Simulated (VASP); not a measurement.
# MgZn3 (Pm-3m) in VASP: further runs

The runs below take MgZn3 through single point, with PBEsol.

Program: VASP 6.6.1. These are calculated values, not measurements. Logs are shortened: lines on timing, memory, paths and dates and some standing lists are left out, and cuts for length are marked.

## (1) The cell of the first run

It takes space group Pm-3m (No. 221, cubic). Conventional cell: a = 3.979 Å, b = 3.979 Å, c = 3.979 Å, α = 90.00°, β = 90.00°, γ = 90.00°. Mg (site symmetry m-3m) has 12 Zn at 2.81 Å within 3.7 Å. Zn (site symmetry 4/mmm) has 4 Mg at 2.81 Å and 8 Zn at 2.81 Å within 3.7 Å.

## (2) Single point, PBEsol

Contents of INCAR:

```
SYSTEM = MgZn3
ALGO     = Normal         ! electronic algorithm
EDIFF    = 1E-7           ! SCF threshold, eV
ENCUT    = 520            ! plane-wave cutoff, eV
GGA      = PS             ! functional
ISIF     = 2              ! what is computed and relaxed
ISMEAR   = 0              ! smearing method
LASPH    = .TRUE.         ! aspherical terms in the spheres
LCHARG   = .FALSE.        ! write CHGCAR
LREAL    = .FALSE.        ! projectors in reciprocal space
LWAVE    = .FALSE.        ! write WAVECAR
NBANDS   = 27             ! bands
NELM     = 100            ! most SCF steps
PREC     = Accurate       ! precision mode
SIGMA    = 0.1            ! smearing width, eV
```

Contents of KPOINTS:

```
k-points
0
G
  6 6 6
  0 0 0
```

Contents of POSCAR:

```
MgZn3
1.0
    3.9794631267      0.0000000000      0.0000000000
    0.0000000000      3.9794631267      0.0000000000
    0.0000000000      0.0000000000      3.9794631267
Mg Zn
1 3
Direct
    0.0000000000      0.0000000000      0.0000000000
    0.5000000000      0.5000000000      0.0000000000
    0.5000000000      0.0000000000      0.5000000000
    0.0000000000      0.5000000000      0.5000000000
```

Potentials or basis: VASP PAW PBE potentials, release 64 (Mg, Zn).

Command:

```console
> cat potpaw_PBE.64/Mg/POTCAR potpaw_PBE.64/Zn/POTCAR > POTCAR
> mpirun -np 1 vasp_std > vasp.out
```

OUTCAR:

```text
SYSTEM = MgZn3
   EDIFF = 1E-7
   ENCUT = 520
   GGA = PS
   ISIF = 2
   ISMEAR = 0
   LASPH = .TRUE.
   LREAL = .FALSE.
   NELM = 100
   PREC = Accurate

 ion  position               nearest neighbor table
   1  0.000  0.000  0.000-   2 2.81   3 2.81   4 2.81   3 2.81   4 2.81   2 2.81   4 2.81   4 2.81
                             2 2.81   3 2.81   3 2.81   2 2.81
   2  0.500  0.500  0.000-   1 2.81   3 2.81   4 2.81   3 2.81   4 2.81   1 2.81   3 2.81   3 2.81
                             1 2.81   4 2.81   4 2.81   1 2.81
   3  0.500  0.000  0.500-   1 2.81   2 2.81   4 2.81   1 2.81   2 2.81   2 2.81   4 2.81   2 2.81
                             1 2.81   4 2.81   1 2.81   4 2.81
   4  0.000  0.500  0.500-   1 2.81   2 2.81   3 2.81   1 2.81   2 2.81   1 2.81   3 2.81   1 2.81
                             2 2.81   3 2.81   2 2.81   3 2.81

  LATTYP: Found a simple cubic cell.
 ALAT       =     3.9794631267

  Lattice vectors:

 A1 = (   3.9794631267,   0.0000000000,   0.0000000000)
 A2 = (   0.0000000000,   3.9794631267,   0.0000000000)
 A3 = (   0.0000000000,   0.0000000000,   3.9794631267)

Analysis of symmetry for initial positions (statically):
=====================================================================
 Subroutine PRICEL returns:
 Original cell was already a primitive cell.

 Routine SETGRP: Setting up the symmetry group for a
 simple cubic supercell.

 Subroutine GETGRP returns: Found 48 space group operations
 (whereof 48 operations were pure point group operations)
 out of a pool of 48 trial point group operations.

The static configuration has the point symmetry O_h .

Analysis of symmetry for dynamics (positions and initial velocities):
=====================================================================
 Subroutine PRICEL returns:
 Original cell was already a primitive cell.

 Routine SETGRP: Setting up the symmetry group for a
 simple cubic supercell.

 Subroutine GETGRP returns: Found 48 space group operations
 (whereof 48 operations were pure point group operations)
 out of a pool of 48 trial point group operations.

The dynamic configuration has the point symmetry O_h .

 Subroutine INISYM returns: Found 48 space group operations
 (whereof 48 operations are pure point group operations),
 and found     1 'primitive' translations

----------------------------------------------------------------------------------------

                                     Primitive cell

  volume of cell :      63.0193

  direct lattice vectors                    reciprocal lattice vectors
     3.979463127  0.000000000  0.000000000     0.251290179  0.000000000  0.000000000
     0.000000000  3.979463127  0.000000000     0.000000000  0.251290179  0.000000000
     0.000000000  0.000000000  3.979463127     0.000000000  0.000000000  0.251290179

  length of vectors
     3.979463127  3.979463127  3.979463127     0.251290179  0.251290179  0.251290179

  position of ions in fractional coordinates (direct lattice)
     0.000000000  0.000000000  0.000000000
     0.500000000  0.500000000  0.000000000
     0.500000000  0.000000000  0.500000000
     0.000000000  0.500000000  0.500000000

  ion indices of the primitive-cell ions
   primitive index   ion index
                 1           1
                 2           2
                 3           3
                 4           4

----------------------------------------------------------------------------------------

 KPOINTS: k-points

Automatic generation of k-mesh.
 Grid dimensions read from file:
 generate k-points for:    6    6    6

 Generating k-lattice:

  Cartesian coordinates                     Fractional coordinates (reciprocal lattice)
     0.041881696  0.000000000  0.000000000     0.166666667  0.000000000  0.000000000
     0.000000000  0.041881696  0.000000000     0.000000000  0.166666667  0.000000000
     0.000000000  0.000000000  0.041881696     0.000000000  0.000000000  0.166666667

  Length of vectors
     0.041881696  0.041881696  0.041881696

  Shift w.r.t. Gamma in fractional coordinates (k-lattice)
     0.000000000  0.000000000  0.000000000

 Subroutine IBZKPT returns following result:
 ===========================================

 Found     20 irreducible k-points:

 Following reciprocal coordinates:
            Coordinates               Weight
  0.000000  0.000000  0.000000      1.000000
  0.166667  0.000000  0.000000      6.000000
  0.333333  0.000000  0.000000      6.000000
  0.500000  0.000000  0.000000      3.000000
  0.166667  0.166667  0.000000     12.000000
  0.333333  0.166667  0.000000     24.000000
[... 12 lines left out ...]
  0.500000  0.500000  0.333333      6.000000
  0.500000  0.500000  0.500000      1.000000
   k-points           NKPTS =     20   k-points in BZ     NKDIM =     20   number of bands    NBANDS=     27
   number of dos      NEDOS =    301   number of ions     NIONS =      4
   total plane-waves  NPLWV =  27000
   dimension x,y,z NGX =    30 NGY =   30 NGZ =   30
   dimension x,y,z NGXF=    60 NGYF=   60 NGZF=   60
   ions per type =               1   3
   NGX,Y,Z   is equivalent  to a cutoff of  12.53, 12.53, 12.53 a.u.
   NGXF,Y,Z  is equivalent  to a cutoff of  25.07, 25.07, 25.07 a.u.
 SYSTEM =  MgZn3
   PREC   = accura    normal or accurate (medium, high low for compatibility)
   ISTART =      0    job   : 0-new  1-cont  2-samecut
   ICHARG =      2    charge: 1-file 2-atom 10-const
   ISPIN  =      1    spin polarized calculation?
   LNONCOLLINEAR =      F non collinear calculations
   LSORBIT =      F    spin-orbit coupling
   LASPH  =      T    aspherical Exc in radial PAW
   ENCUT  =  520.0 eV  38.22 Ry    6.18 a.u.   7.40  7.40  7.40*2*pi/ulx,y,z
   NELM   =    100;   NELMIN=  2; NELMDL= -5     # of ELM steps
   EDIFF  = 0.1E-06   stopping-criterion for ELM
   LREAL  =      F    real-space projection
   EDIFFG = 0.1E-05   stopping-criterion for IOM
   NSW    =      0    number of steps for IOM
   IBRION =     -1    ionic relax: 0-MD 1-quasi-New 2-CG
   NFREE  =      0    steps in history (QN), initial steepest desc. (CG)
   ISIF   =      2    stress and relaxation
   ISYM   =      2    0-nonsym 1-usesym 2-fastsym
   POTIM  = 0.5000    time-step for ionic-motion
   TEBEG  =    0.0;   TEEND  =   0.0 temperature during run
   PSTRESS=    0.0 pullay stress
   NELECT =      38.0000    total number of electrons
   NUPDOWN=      -1.0000    fix difference up-down
   EMIN   =  10.00;   EMAX   =-10.00  energy-range for DOS
   EFERMI =   0.00;   METHOD = LEGACY
   ISMEAR =     0;   SIGMA  =   0.10  broadening in eV -4-tet -1-fermi 0-gaus
   EFERMI_NEDOS =   21; number of points for ismear=-14 and -15
   IALGO  =     38    algorithm
   IMIX   =      4    mixing-type and parameters
     AMIX     =   0.40;   BMIX     =  1.00
     AMIX_MAG =   1.60;   BMIX_MAG =  1.00
  volume/ion in A,a.u.               =      15.75       106.32
  Fermi-wavevector in a.u.,A,eV,Ry     =   1.383072  2.613628 26.026434  1.912889
  Thomas-Fermi vector in A             =   2.507704
   LORBIT       =      0    0 simple, 1 ext, 2 COOP (PROOUT), +10 PAW based schemes
   GGA     = PS    functional components
   LHFCALC =     F    Hartree Fock is set to
   AEXX    =    0.0000 exact exchange contribution
   IVDW    =     0    specifies the selected vdW correction
   LEPSILON=     F    determine dielectric tensor
   LRPA    =     F    only Hartree local field effects (RPA)
 non-spin polarized calculation
 Gauss-broadening in eV      SIGMA  =   0.10
  energy-cutoff  :      520.00
  volume of cell :       63.02
 maximum number of plane-waves:      1743
 NGX is ok and might be reduce to    30
   NGX = 15   NGY = 15   NGZ = 15

 number of electron      38.0000105 magnetization

 Free energy of the ion-electron system (eV)
  ---------------------------------------------------
  ext. energy  EPLUGINS =         0.00000000
  ---------------------------------------------------
  free energy    TOTEN  =        -6.58907378 eV

  energy without entropy =       -6.57652085  energy(sigma->0) =       -6.58279732

 E-fermi :   3.0663     XC(G=0): -11.0816

 val. band max:        3.0368401463   @ k =   0.5000   0.1667   0.1667
 cond. band min:       3.1134064446   @ k =   0.1667   0.1667   0.0000
 fundamental gap:      0.0765662984
 Fermi energy:         3.0663211996

 k-point     1 :       0.0000    0.0000    0.0000
  band No.  band energies     occupation
      1      -6.5802      2.00000
      2      -4.8969      2.00000
      3      -4.7096      2.00000
      4      -4.7096      2.00000
      5      -4.7096      2.00000
      6      -4.6494      2.00000
[... 19 lines left out ...]
     26      12.1600      0.00000
     27      12.1600      0.00000

 k-point     2 :       0.1667    0.0000    0.0000
  band No.  band energies     occupation
      1      -6.3133      2.00000
      2      -4.8395      2.00000
      3      -4.6884      2.00000
      4      -4.6664      2.00000
      5      -4.6664      2.00000
      6      -4.6385      2.00000
[... 19 lines left out ...]
     26      10.9718      0.00000
     27      12.0872      0.00000

 k-point     3 :       0.3333    0.0000    0.0000
  band No.  band energies     occupation
      1      -5.5639      2.00000
      2      -4.7044      2.00000
      3      -4.6405      2.00000
      4      -4.5930      2.00000
      5      -4.5456      2.00000
      6      -4.5456      2.00000
[... 19 lines left out ...]
     26      11.3558      0.00000
     27      12.8936      0.00000

 k-point     4 :       0.5000    0.0000    0.0000
  band No.  band energies     occupation
      1      -4.9533      2.00000
      2      -4.6290      2.00000
      3      -4.6125      2.00000
      4      -4.4322      2.00000
      5      -4.4322      2.00000
      6      -4.4242      2.00000
[... 19 lines left out ...]
     26      13.8187      0.00000
     27      13.8187      0.00000
[... 396 lines left out ...]
      4      -4.5880      2.00000
      5      -4.3862      2.00000
      6      -4.3606      2.00000
[... 19 lines left out ...]
     26      14.3152      0.00000
     27      14.5243      0.00000

 k-point    19 :       0.5000    0.5000    0.3333
  band No.  band energies     occupation
      1      -4.8344      2.00000
      2      -4.7093      2.00000
      3      -4.7093      2.00000
      4      -4.6967      2.00000
      5      -4.3580      2.00000
      6      -4.3580      2.00000
[... 19 lines left out ...]
     26      15.4446      0.00000
     27      15.6369      0.00000

 k-point    20 :       0.5000    0.5000    0.5000
  band No.  band energies     occupation
      1      -4.8920      2.00000
      2      -4.7528      2.00000
      3      -4.7528      2.00000
      4      -4.7528      2.00000
      5      -4.3565      2.00000
      6      -4.3565      2.00000
[... 19 lines left out ...]
     26      17.7871      0.00000
     27      17.9599      0.00000

------------------------ aborting loop because EDIFF is reached ----------------------------------------

  FORCE on cell =-STRESS in cart. coord.  units (eV):
  Direction    XX          YY          ZZ          XY          YZ          ZX
  --------------------------------------------------------------------------------------
  -------------------------------------------------------------------------------------
  Total       -0.1328966     -0.1328966     -0.1328966      0.0000000      0.0000000     -0.0000000
  in kB       -3.3787105     -3.3787105     -3.3787105      0.0000000      0.0000000     -0.0000000
  external PRESSURE =      -3.3787105 kB  Pullay stress =       0.0000000 kB

 VOLUME and BASIS-vectors are now :
 -----------------------------------------------------------------------------
  energy-cutoff  :      520.00
  volume of cell :       63.02
      direct lattice vectors                 reciprocal lattice vectors
     3.979463127  0.000000000  0.000000000     0.251290179  0.000000000  0.000000000
     0.000000000  3.979463127  0.000000000     0.000000000  0.251290179  0.000000000
     0.000000000  0.000000000  3.979463127     0.000000000  0.000000000  0.251290179

 POSITION                                       TOTAL-FORCE (eV/Angst)
 -----------------------------------------------------------------------------------
      0.00000      0.00000      0.00000         0.000000      0.000000      0.000000
      1.98973      1.98973      0.00000         0.000000      0.000000      0.000000
      1.98973      0.00000      1.98973         0.000000      0.000000      0.000000
      0.00000      1.98973      1.98973         0.000000      0.000000      0.000000
 -----------------------------------------------------------------------------------
    total drift:                                0.000000      0.000000     -0.000000

  FREE ENERGIE OF THE ION-ELECTRON SYSTEM (eV)
  ---------------------------------------------------
  free  energy   TOTEN  =        -6.5890737832 eV

  energy  without entropy=       -6.5765208495  energy(sigma->0) =       -6.58279732
```

It took 43 s on 1 thread of Intel Xeon 8259CL, shared host; peak memory 0.18 GiB.

What came out:

- Free energy: -6.5891 eV
- Pressure: -0.3 GPa
- Band gap on the k mesh: zero (bands 19 and 20 overlap by 3.63 eV)

Caveat: the PAW data sets were made with another functional, which shifts forces and pressure a little.

(Part 1 of 2 ends here.)
